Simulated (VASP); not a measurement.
# SrPt5 (P6/mmm) in VASP: a series of runs

Runs on SrPt5. Level: PBEsol. Tasks: relaxation of shape and atoms at fixed volume, relaxation of cell and atoms.

All numbers are computed with VASP 6.6.1; they aren't measurements. Logs are shortened: lines on timing, memory, paths and dates and some standing lists are left out, and cuts for length are marked.

### 1 The cell of the first run

The structure is hexagonal, space group P6/mmm (No. 191). Conventional cell: a = 5.146 Å, b = 5.146 Å, c = 4.217 Å, α = 90.00°, β = 90.00°, γ = 120.00°. Sr (site symmetry 6/mmm) has 18 Pt at 2.97 to 3.33 Å within 3.9 Å. Pt (site symmetry mmm) has 8 Pt at 2.57 to 2.58 Å and 4 Sr at 3.33 Å within 3.4 Å. Pt (site symmetry -6m2) has 9 Pt at 2.58 to 2.97 Å and 3 Sr at 2.97 Å within 3.4 Å.

### 2 Relaxation of shape and atoms at fixed volume, PBEsol (16.12 Å³/atom)

File INCAR:

```
SYSTEM = SrPt5
ALGO     = Fast           ! electronic algorithm
EDIFF    = 1E-6           ! SCF threshold, eV
EDIFFG   = -0.01          ! ionic threshold
ENCUT    = 600            ! plane-wave cutoff, eV
GGA      = PS             ! functional
IBRION   = 2              ! ionic algorithm
ISIF     = 4              ! what is computed and relaxed
ISMEAR   = 0              ! smearing method
LASPH    = .True.         ! aspherical terms in the spheres
LCHARG   = .False.        ! write CHGCAR
LREAL    = .False.        ! projectors in reciprocal space
LUSENCCL = .False.      
LWAVE    = .False.        ! write WAVECAR
NELM     = 100            ! most SCF steps
NSW      = 50             ! ionic steps
PREC     = Accurate       ! precision mode
SIGMA    = 0.1            ! smearing width, eV
```

File KPOINTS:

```
k-points
0
Gamma
  12 12 8
  0 0 0
```

File POSCAR:

```
SrPt5
1.0
    5.1461684565      0.0000000000      0.0000000000
   -2.5730842282      4.4567126155      0.0000000000
    0.0000000000      0.0000000000      4.2167530073
Sr Pt
1 5
Direct
    0.0000000000      0.0000000000      0.0000000000
    0.5000000000      0.0000000000      0.5000000000
    0.5000000000      0.5000000000      0.5000000000
    0.0000000000      0.5000000000      0.5000000000
    0.3333333333      0.6666666667      0.0000000000
    0.6666666667      0.3333333333      0.0000000000
```

Potentials or basis: VASP PAW PBE potentials, release 64 (Sr_sv, Pt).

Run with:

```sh
$ cat potpaw_PBE.64/Sr_sv/POTCAR potpaw_PBE.64/Pt/POTCAR > POTCAR
$ mpirun -np 1 vasp_std > vasp.out
```

OUTCAR:

```text
SYSTEM = SrPt5
   EDIFF = 1E-6
   EDIFFG = -0.01
   ENCUT = 600
   GGA = PS
   IBRION = 2
   ISIF = 4
   ISMEAR = 0
   LASPH = .True.
   LREAL = .False.
   NELM = 100
   NSW = 50
   PREC = Accurate

 ion  position               nearest neighbor table
   1  0.000  0.000  0.000-   5 2.97   6 2.97   5 2.97   6 2.97   6 2.97   5 2.97   4 3.33   4 3.33
                             4 3.33   4 3.33   2 3.33   2 3.33   2 3.33   2 3.33   3 3.33   3 3.33
   2  0.500  0.000  0.500-   3 2.57   3 2.57   4 2.57   4 2.57   5 2.58   6 2.58   5 2.58   6 2.58
                             1 3.33   1 3.33   1 3.33   1 3.33
   3  0.500  0.500  0.500-   2 2.57   2 2.57   4 2.57   4 2.57   5 2.58   6 2.58   5 2.58   6 2.58
                             1 3.33   1 3.33   1 3.33   1 3.33
   4  0.000  0.500  0.500-   3 2.57   3 2.57   2 2.57   2 2.57   5 2.58   6 2.58   5 2.58   6 2.58
                             1 3.33   1 3.33   1 3.33   1 3.33
   5  0.333  0.667  0.000-   2 2.58   2 2.58   4 2.58   4 2.58   3 2.58   3 2.58   1 2.97   6 2.97
                             6 2.97   1 2.97   1 2.97   6 2.97
   6  0.667  0.333  0.000-   2 2.58   2 2.58   4 2.58   4 2.58   3 2.58   3 2.58   1 2.97   5 2.97
                             5 2.97   1 2.97   1 2.97   5 2.97

  LATTYP: Found a hexagonal cell.
 ALAT       =     5.1461684565
 C/A-ratio  =     0.8193966138

  Lattice vectors:

 A1 = (   5.1461684565,   0.0000000000,   0.0000000000)
 A2 = (  -2.5730842282,   4.4567126155,   0.0000000000)
 A3 = (   0.0000000000,   0.0000000000,   4.2167530073)

Analysis of symmetry for initial positions (statically):
=====================================================================
 Subroutine PRICEL returns:
 Original cell was already a primitive cell.

 Routine SETGRP: Setting up the symmetry group for a
 hexagonal supercell.

 Subroutine GETGRP returns: Found 24 space group operations
 (whereof 24 operations were pure point group operations)
 out of a pool of 24 trial point group operations.

The static configuration has the point symmetry D_6h.

Analysis of symmetry for dynamics (positions and initial velocities):
=====================================================================
 Subroutine PRICEL returns:
 Original cell was already a primitive cell.

 Routine SETGRP: Setting up the symmetry group for a
 hexagonal supercell.

 Subroutine GETGRP returns: Found 24 space group operations
 (whereof 24 operations were pure point group operations)
 out of a pool of 24 trial point group operations.
[... 118 lines left out ...]
   TEBEG  =    0.0;   TEEND  =   0.0 temperature during run
   PSTRESS=    0.0 pullay stress
   NELECT =      60.0000    total number of electrons
   NUPDOWN=      -1.0000    fix difference up-down
   EMIN   =  10.00;   EMAX   =-10.00  energy-range for DOS
   EFERMI =   0.00;   METHOD = LEGACY
   ISMEAR =     0;   SIGMA  =   0.10  broadening in eV -4-tet -1-fermi 0-gaus
   EFERMI_NEDOS =   21; number of points for ismear=-14 and -15
   IALGO  =     68    algorithm
   IMIX   =      4    mixing-type and parameters
     AMIX     =   0.40;   BMIX     =  1.00
     AMIX_MAG =   1.60;   BMIX_MAG =  1.00
  volume/ion in A,a.u.               =      16.12       108.77
  Fermi-wavevector in a.u.,A,eV,Ry     =   1.396260  2.638549 26.525132  1.949542
  Thomas-Fermi vector in A             =   2.519632
   LORBIT       =      0    0 simple, 1 ext, 2 COOP (PROOUT), +10 PAW based schemes
   GGA     = PS    functional components
   LHFCALC =     F    Hartree Fock is set to
   AEXX    =    0.0000 exact exchange contribution
   IVDW    =     0    specifies the selected vdW correction
   LEPSILON=     F    determine dielectric tensor
   LRPA    =     F    only Hartree local field effects (RPA)
 conjugate gradient relaxation of ions
 non-spin polarized calculation
 RMM-DIIS sequential band-by-band and
 Gauss-broadening in eV      SIGMA  =   0.10
  energy-cutoff  :      600.00
  volume of cell :       96.71
 maximum number of plane-waves:      3251
 NGX is ok and might be reduce to    42
   NGX = 21   NGY = 21   NGZ = 17

--------------------------------------- Ionic step        1  -------------------------------------------

 number of electron      59.9999991 magnetization

 Free energy of the ion-electron system (eV)
  ---------------------------------------------------
  ext. energy  EPLUGINS =         0.00000000
  ---------------------------------------------------
  free energy    TOTEN  =       -38.51131155 eV

  energy without entropy =      -38.49457936  energy(sigma->0) =      -38.50294545

------------------------ aborting loop because EDIFF is reached ----------------------------------------

  FORCE on cell =-STRESS in cart. coord.  units (eV):
  Direction    XX          YY          ZZ          XY          YZ          ZX
  --------------------------------------------------------------------------------------
  -------------------------------------------------------------------------------------
  Total       19.2213189     19.2213189     20.0925752      0.0000000     -0.0000000      0.0000000
  in kB      318.4321980    318.4321980    332.8659657      0.0000000     -0.0000000      0.0000000
  external PRESSURE =     323.2434539 kB  Pullay stress =       0.0000000 kB
[... 67 lines left out ...]
--------------------------------------- Ionic step        3  -------------------------------------------

 number of electron      59.9999992 magnetization

 Free energy of the ion-electron system (eV)
  ---------------------------------------------------
  ext. energy  EPLUGINS =         0.00000000
  ---------------------------------------------------
  free energy    TOTEN  =       -38.51248635 eV

  energy without entropy =      -38.49617633  energy(sigma->0) =      -38.50433134

 E-fermi :   9.8558     XC(G=0): -12.9115

 val. band max:        9.8522576352   @ k =   0.3333   0.0000   0.2500
 cond. band min:       9.8594322436   @ k =   0.4167   0.0833   0.2500
 fundamental gap:      0.0071746084
 Fermi energy:         9.8557755062

 k-point     1 :       0.0000    0.0000    0.0000
  band No.  band energies     occupation
      1     -23.9192      2.00000
      2      -6.2654      2.00000
      3      -6.2654      2.00000
      4      -6.0760      2.00000
      5      -0.7232      2.00000
      6       2.0858      2.00000
[... 925 lines left out ...]
     35      14.7651      0.00000
     36      14.8293      0.00000

 [... further k-points ...]

------------------------ aborting loop because EDIFF is reached ----------------------------------------

  FORCE on cell =-STRESS in cart. coord.  units (eV):
  Direction    XX          YY          ZZ          XY          YZ          ZX
  --------------------------------------------------------------------------------------
  -------------------------------------------------------------------------------------
  Total       19.4276984     19.4276984     19.4269398      0.0000000      0.0000000      0.0000000
  in kB      321.8512070    321.8512070    321.8386408      0.0000000      0.0000000      0.0000000
  external PRESSURE =     321.8470183 kB  Pullay stress =       0.0000000 kB
[... 21 lines left out ...]
  FREE ENERGIE OF THE ION-ELECTRON SYSTEM (eV)
  ---------------------------------------------------
  free  energy   TOTEN  =       -38.5124863495 eV

  energy  without entropy=      -38.4961763315  energy(sigma->0) =      -38.50433134

 reached required accuracy - stopping structural energy minimisation
```

Run time: 12 min. Hardware: 1 × NVIDIA H100 80GB with 1 thread of AMD EPYC 7R13 (Zen 3), shared host; peak memory 1.6 GiB.

What came out:

| Property | Result |
| --- | --- |
| Free energy | -38.5125 eV |
| Energy gained by relaxing | 0.2 meV/atom |
| Ionic steps | 3 |
| Pressure after relaxing | 32.2 GPa |
| Band gap on the k mesh | zero (bands 30 and 31 overlap by 1.65 eV) |

The path:
```
step  energy change (eV)  largest force (eV/Å)  pressure (GPa)  volume (Å³)
   1              0.0000                0.0000           32.32        96.71
   2             -0.0005                0.0000           32.09        96.71
   3             -0.0012                0.0000           32.18        96.71
```

Final structure:
```
Sr Pt
1.0
     5.13923    0.00000    0.00000
    -2.56962    4.45071    0.00000
     0.00000    0.00000    4.22814
Sr Pt
1 5
Cartesian
  0.0000 0.0000 0.0000
  2.5696 0.0000 2.1141
  1.2848 2.2254 2.1141
  -1.2848 2.2254 2.1141
  0.0000 2.9671 0.0000
  2.5696 1.4836 0.0000
```

Levels at points of the mesh, in eV from the Fermi level:
| k point | band 28 | band 29 | band 30 | band 31 | band 32 | band 33 |
| --- | --- | --- | --- | --- | --- | --- |
| (0.00, 0.00, 0.00) | 0.89 | 0.89 | 1.16 | 1.22 | 1.22 | 3.14 |
| (0.50, 0.00, 0.00) | -1.56 | -1.51 | -0.96 | 0.90 | 0.90 | 3.17 |
| (0.00, 0.00, 0.50) | -0.40 | 0.71 | 0.98 | 0.98 | 1.00 | 1.00 |
| (0.50, 0.00, 0.50) | -0.83 | -0.70 | -0.43 | -0.07 | 0.96 | 1.24 |

Caveat: the PAW data sets were made with another functional, which shifts forces and pressure a little; spin-orbit coupling is left out, which moves the levels of the heavy elements.

### 3 Relaxation of shape and atoms at fixed volume, PBEsol (16.67 Å³/atom)

This run uses another cell than the first one, of 16.67 Å³/atom.

File INCAR:

```
SYSTEM = SrPt5
  PREC = Accurate
  ENCUT = 600
  EDIFF = 1E-6
  ISMEAR = 0
  SIGMA = 0.1
  LREAL = .False.
  LASPH = .True.
  NELM = 80
  ALGO = Fast
  ISIF = 4
  LWAVE = .False.
  LCHARG = .False.
  GGA = PS
  IBRION = 2
  NSW = 50
  EDIFFG = -0.01
  LUSENCCL = .False.
```

File KPOINTS:

```
regular mesh
0
Gamma
  12 12 8
  0 0 0
```

POSCAR, as its differences from that of step 2:

```diff
@@ -2,5 +2,5 @@
 1.0
-    5.1461684565      0.0000000000      0.0000000000
-   -2.5730842282      4.4567126155      0.0000000000
-    0.0000000000      0.0000000000      4.2167530073
+    5.2134731161      0.0000000000      0.0000000000
+   -2.6067365580      4.5150001605      0.0000000000
+    0.0000000000      0.0000000000      4.2486465552
 Sr Pt
```

Potentials or basis: VASP PAW PBE potentials, release 64 (Sr_sv, Pt).

Run with:

```sh
$ cat potpaw_PBE.64/Sr_sv/POTCAR potpaw_PBE.64/Pt/POTCAR > POTCAR
$ mpirun -np 1 vasp_std > vasp.out
```

It took 14 min on 1 × NVIDIA H100 80GB with 1 thread of AMD EPYC 7R13 (Zen 3), shared host; peak memory 1.6 GiB.

It converged, with:

```yaml
Free_energy: -39.0643 eV
Energy_gained_by_relaxing: 0.2 meV/atom
Ionic_steps: 3
Pressure_after_relaxing: 21.7 GPa
Band_gap_on_the_k_mesh: zero (bands 30 and 31 overlap by 1.52 eV)
```

Step by step:
| step | energy change (eV) | largest force (eV/Å) | pressure (GPa) | volume (Å³) |
| --- | --- | --- | --- | --- |
| 1 | 0.0000 | 0.0000 | 21.88 | 100.01 |
| 2 | -0.0008 | 0.0000 | 21.66 | 100.01 |
| 3 | -0.0012 | 0.0000 | 21.73 | 100.01 |

Final structure:
```yaml
crystal:
  lattice:
    - [5.20592, 0.00000, 0.00000]
    - [-2.60296, 4.50846, 0.00000]
    - [0.00000, 0.00000, 4.26098]
  atoms:
    - { symbol: Sr, position: [0.00000, 0.00000, 0.00000] }
    - { symbol: Pt, position: [0.50000, 0.00000, 0.50000] }
    - { symbol: Pt, position: [0.50000, 0.50000, 0.50000] }
    - { symbol: Pt, position: [0.00000, 0.50000, 0.50000] }
    - { symbol: Pt, position: [0.33333, 0.66667, 0.00000] }
    - { symbol: Pt, position: [0.66667, 0.33333, 0.00000] }
```

Levels at points of the mesh, in eV from the Fermi level:
| k point | band 27 | band 28 | band 29 | band 30 | band 31 | band 32 | band 33 | band 34 |
| --- | --- | --- | --- | --- | --- | --- | --- | --- |
| (0.00, 0.00, 0.00) | -1.04 | 0.86 | 0.86 | 1.05 | 1.13 | 1.28 | 3.11 | 3.11 |
| (0.50, 0.00, 0.00) | -1.52 | -1.46 | -1.44 | -0.94 | 0.87 | 0.93 | 2.99 | 3.73 |
| (0.00, 0.00, 0.50) | -0.54 | -0.41 | 0.70 | 0.92 | 0.92 | 1.05 | 1.08 | 1.08 |
| (0.50, 0.00, 0.50) | -1.33 | -0.79 | -0.66 | -0.40 | -0.06 | 0.89 | 1.20 | 3.28 |

Caveat: the PAW data sets were made with another functional, which shifts forces and pressure a little; spin-orbit coupling is left out, which moves the levels of the heavy elements.

### 4 Relaxation of shape and atoms at fixed volume, PBEsol (17.22 Å³/atom)

This run uses another cell than the first one, of 17.22 Å³/atom.

File INCAR:

```
  PREC = Accurate
  ENCUT = 600
  EDIFF = 1E-6
  ISMEAR = 0
  SIGMA = 0.1
  LREAL = False
  LASPH = True
  NELM = 60
  ALGO = Fast
  ISIF = 4
  LWAVE = False
  LCHARG = False
  GGA = PS
  IBRION = 2
  NSW = 50
  EDIFFG = -0.01
  LUSENCCL = False
```

File KPOINTS:

```
Automatic mesh
0
Gamma
  12 12 8
```

POSCAR, as its differences from that of step 3:

```diff
@@ -2,5 +2,5 @@
 1.0
-    5.2134731161      0.0000000000      0.0000000000
-   -2.6067365580      4.5150001605      0.0000000000
-    0.0000000000      0.0000000000      4.2486465552
+    5.2804201712      0.0000000000      0.0000000000
+   -2.6402100856      4.5729780109      0.0000000000
+    0.0000000000      0.0000000000      4.2781339554
 Sr Pt
```

Run with:

```sh
$ cat potpaw_PBE.64/Sr_sv/POTCAR potpaw_PBE.64/Pt/POTCAR > POTCAR
$ mpirun -np 1 vasp_std > vasp.out
```

It took 9.6 min on 1 × NVIDIA H100 80GB with 1 thread of AMD EPYC 7R13 (Zen 3), shared host; peak memory 1.6 GiB.

Results (log left out):

| Property | Result |
| --- | --- |
| Free energy | -39.4201 eV |
| Energy gained by relaxing | 0.2 meV/atom |
| Ionic steps | 3 |
| Pressure after relaxing | 13.1 GPa |
| Band gap on the k mesh | zero (bands 30 and 31 overlap by 1.39 eV) |

The path:
| step | energy change (eV) | largest force (eV/Å) | pressure (GPa) | volume (Å³) |
| --- | --- | --- | --- | --- |
| 1 | 0.0000 | 0.0000 | 13.21 | 103.31 |
| 2 | -0.0011 | 0.0000 | 13.02 | 103.31 |
| 3 | -0.0013 | 0.0000 | 13.06 | 103.31 |

Final structure:
```
CELL_PARAMETERS angstrom
5.27213 0.00000 0.00000
-2.63607 4.56580 0.00000
0.00000 0.00000 4.29160
ATOMIC_POSITIONS crystal
Sr 0.00000 0.00000 0.00000
Pt 0.50000 0.00000 0.50000
Pt 0.50000 0.50000 0.50000
Pt 0.00000 0.50000 0.50000
Pt 0.33333 0.66667 0.00000
Pt 0.66667 0.33333 0.00000
```

Levels at points of the mesh, in eV from the Fermi level:
| k point | band 28 | band 29 | band 30 | band 31 | band 32 | band 33 |
| --- | --- | --- | --- | --- | --- | --- |
| (0.00, 0.00, 0.00) | 0.84 | 0.84 | 0.94 | 1.05 | 1.35 | 3.07 |
| (0.50, 0.00, 0.00) | -1.37 | -1.36 | -0.91 | 0.84 | 0.95 | 2.82 |
| (0.00, 0.00, 0.50) | -0.41 | 0.70 | 0.85 | 0.85 | 0.94 | 1.15 |
| (0.50, 0.00, 0.50) | -0.74 | -0.64 | -0.37 | -0.05 | 0.82 | 1.17 |

Caveat: the PAW data sets were made with another functional, which shifts forces and pressure a little; spin-orbit coupling is left out, which moves the levels of the heavy elements.

### 5 Relaxation of shape and atoms at fixed volume, PBEsol (17.77 Å³/atom)

This run uses another cell than the first one, of 17.77 Å³/atom.

File INCAR:

```
PREC = Accurate ; ENCUT = 600
EDIFF = 1E-7 ; ISMEAR = 0
SIGMA = 0.1 ; LREAL = False
LASPH = True ; NELM = 100
ALGO = Fast ; ISIF = 4
LWAVE = False ; LCHARG = False
GGA = PS ; IBRION = 2
NSW = 50 ; EDIFFG = -0.01
LUSENCCL = False
```

File KPOINTS:

```
regular mesh
0
Gamma
  12 12 8
```

POSCAR, as its differences from that of step 4:

```diff
@@ -2,5 +2,5 @@
 1.0
-    5.2804201712      0.0000000000      0.0000000000
-   -2.6402100856      4.5729780109      0.0000000000
-    0.0000000000      0.0000000000      4.2781339554
+    5.3473277952      0.0000000000      0.0000000000
+   -2.6736638976      4.6309217130      0.0000000000
+    0.0000000000      0.0000000000      4.3048855264
 Sr Pt
```

Run with:

```sh
$ cat potpaw_PBE.64/Sr_sv/POTCAR potpaw_PBE.64/Pt/POTCAR > POTCAR
$ mpirun -np 1 vasp_std > vasp.out
```

Wall time 19 min (1 × NVIDIA H100 80GB with 1 thread of AMD EPYC 7R13 (Zen 3), shared host); peak memory 1.6 GiB.

It converged, with:

```
Free energy               : -39.6134 eV
Energy gained by relaxing : 0.2 meV/atom
Ionic steps               : 3
Pressure after relaxing   : 5.9 GPa
Band gap on the k mesh    : zero (bands 30 and 31 overlap by 1.28 eV)
```

The path:
| step | energy change (eV) | largest force (eV/Å) | pressure (GPa) | volume (Å³) |
| --- | --- | --- | --- | --- |
| 1 | 0.0000 | 0.0000 | 6.05 | 106.60 |
| 2 | -0.0013 | 0.0000 | 5.85 | 106.60 |
| 3 | -0.0014 | 0.0000 | 5.89 | 106.60 |

Final structure:
```xyz
6
Lattice="5.3381 0.0000 0.0000 -2.6690 4.6229 0.0000 0.0000 0.0000 4.3198" Properties=species:S:1:pos:R:3 pbc="T T T"
Sr    0.0000    0.0000    4.3198
Pt    2.6690    0.0000    2.1599
Pt    1.3345    2.3115    2.1599
Pt   -1.3345    2.3115    2.1599
Pt    0.0000    3.0819    4.3198
Pt    2.6690    1.5410    0.0000
```

Levels at points of the mesh, in eV from the Fermi level:
```
           k point  band 27  band 28  band 29  band 30  band 31  band 32  band 33  band 34
(0.00, 0.00, 0.00)    -0.92     0.81     0.81     0.85     0.97     1.42     3.04     3.04
(0.50, 0.00, 0.00)    -1.40    -1.30    -1.28    -0.89     0.81     0.96     2.65     3.72
(0.00, 0.00, 0.50)    -0.48    -0.42     0.71     0.79     0.79     0.85     1.21     1.21
(0.50, 0.00, 0.50)    -1.24    -0.70    -0.61    -0.35    -0.04     0.76     1.13     3.11
```

Caveat: the PAW data sets were made with another functional, which shifts forces and pressure a little; spin-orbit coupling is left out, which moves the levels of the heavy elements.

(Continued in part 2 of 2.)
